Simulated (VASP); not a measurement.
## CaAs2Pd2: pressure against volume, fitted and tested on a withheld row

System: CaAs2Pd2, 1 Ca, 2 As and 2 Pd in the cell, space group I4/mmm. From the study “CaAs2Pd2 with rev-vdW-DF2: from relaxation to properties”.

Method: rev-vdW-DF2; plane waves and PAW (Ca_sv, As, Pd) (VASP 6.6.1). Settings shared by all rows: PAW datasets (Ca_sv, As, Pd), PAW release PBE 64, 7×7×7 k-mesh, ENCUT 400 eV, ISMEAR 1, SIGMA 0.2 eV. Spin-orbit coupling is left out; it would split some degenerate bands. Modes at Γ alone can't show that the crystal is stable at other wave vectors. No search among competing phases was made, and a listed structure need not be the one stable at ambient conditions. All values are for a static lattice at zero temperature.

Each row is one run; the cell is scaled evenly and the fractional positions agree within 0.0002.

Computed values, one withheld:

| volume (Å³/atom) | pressure (GPa) |
| --- | --- |
| 17.921 | 7.19 |
| 18.302 | ? |
| 18.683 | 2.15 |
| 19.065 | 0.02 |
| 19.446 | -1.89 |
| 19.827 | -3.59 |
| 20.208 | -5.09 |

What pressure should the row at volume = 18.302 Å³/atom hold? Fit a suitable law to the other rows.

**Law.** The bulk modulus is B = −dP/d ln V, and it changes with volume, so the pressure is fitted as a parabola in u = ln(V/19.065). In symbols, P = c0 + c1 u + c2 u², with pressure in GPa.

**Fit.** Least squares on 6 rows gives c0 = 0.015857, c1 = -101.311 and c2 = 235.334.

| volume (Å³/atom) | u | computed | fit | computed − fit |
| --- | --- | --- | --- | --- |
| 17.921 | -0.061881 | 7.19 | 7.186 | 0.004 |
| 18.683 | -0.02024 | 2.15 | 2.163 | -0.013 |
| 19.065 | 0 | 0.02 | 0.016 | 0.004 |
| 19.446 | 0.019787 | -1.89 | -1.897 | 0.007 |
| 19.827 | 0.03919 | -3.59 | -3.593 | 0.003 |
| 20.208 | 0.058224 | -5.09 | -5.085 | -0.005 |

At V = 19.065, where u = 0, the slope gives B = −dP/d ln V = 101 GPa. The fit crosses zero pressure at u = 1.6e-4, V = 19.07 Å³/atom.

Shape and fractional positions are held, so this modulus can lie above that of a cell free to relax.

**Prediction.** At volume = 18.302 Å³/atom, u = -0.040844, so the law predicts 4.546 GPa. The computed value is 4.53 GPa, 0.016 below the prediction (0.4 % of it). The row lies between fitted rows, so this is an interpolation. The miss is 2.4 times the rms residual of the fit, 0.007.

Wall times in the study that this comes from, which may hold more runs than are used here (VASP, SCF, rev-vdW-DF2, CaAs2Pd2, 5 atoms, k-mesh 7×7×7, cutoff 400 eV): 7 runs, 93 s to 1.9 min each, on 4 MPI ranks of AMD EPYC 7R43 (Zen 3), shared host.

[Hosts, paths, dates, database ids (printed as entryN), source tags and the programs' standing remarks are cut or masked in the printed files.]

[A measured line is paired with the nearest computed mode of its activity, which favours agreement.]

[In band tables of VASP the shares of atoms and orbitals are scaled to a sum of 1 inside the atoms' spheres.]
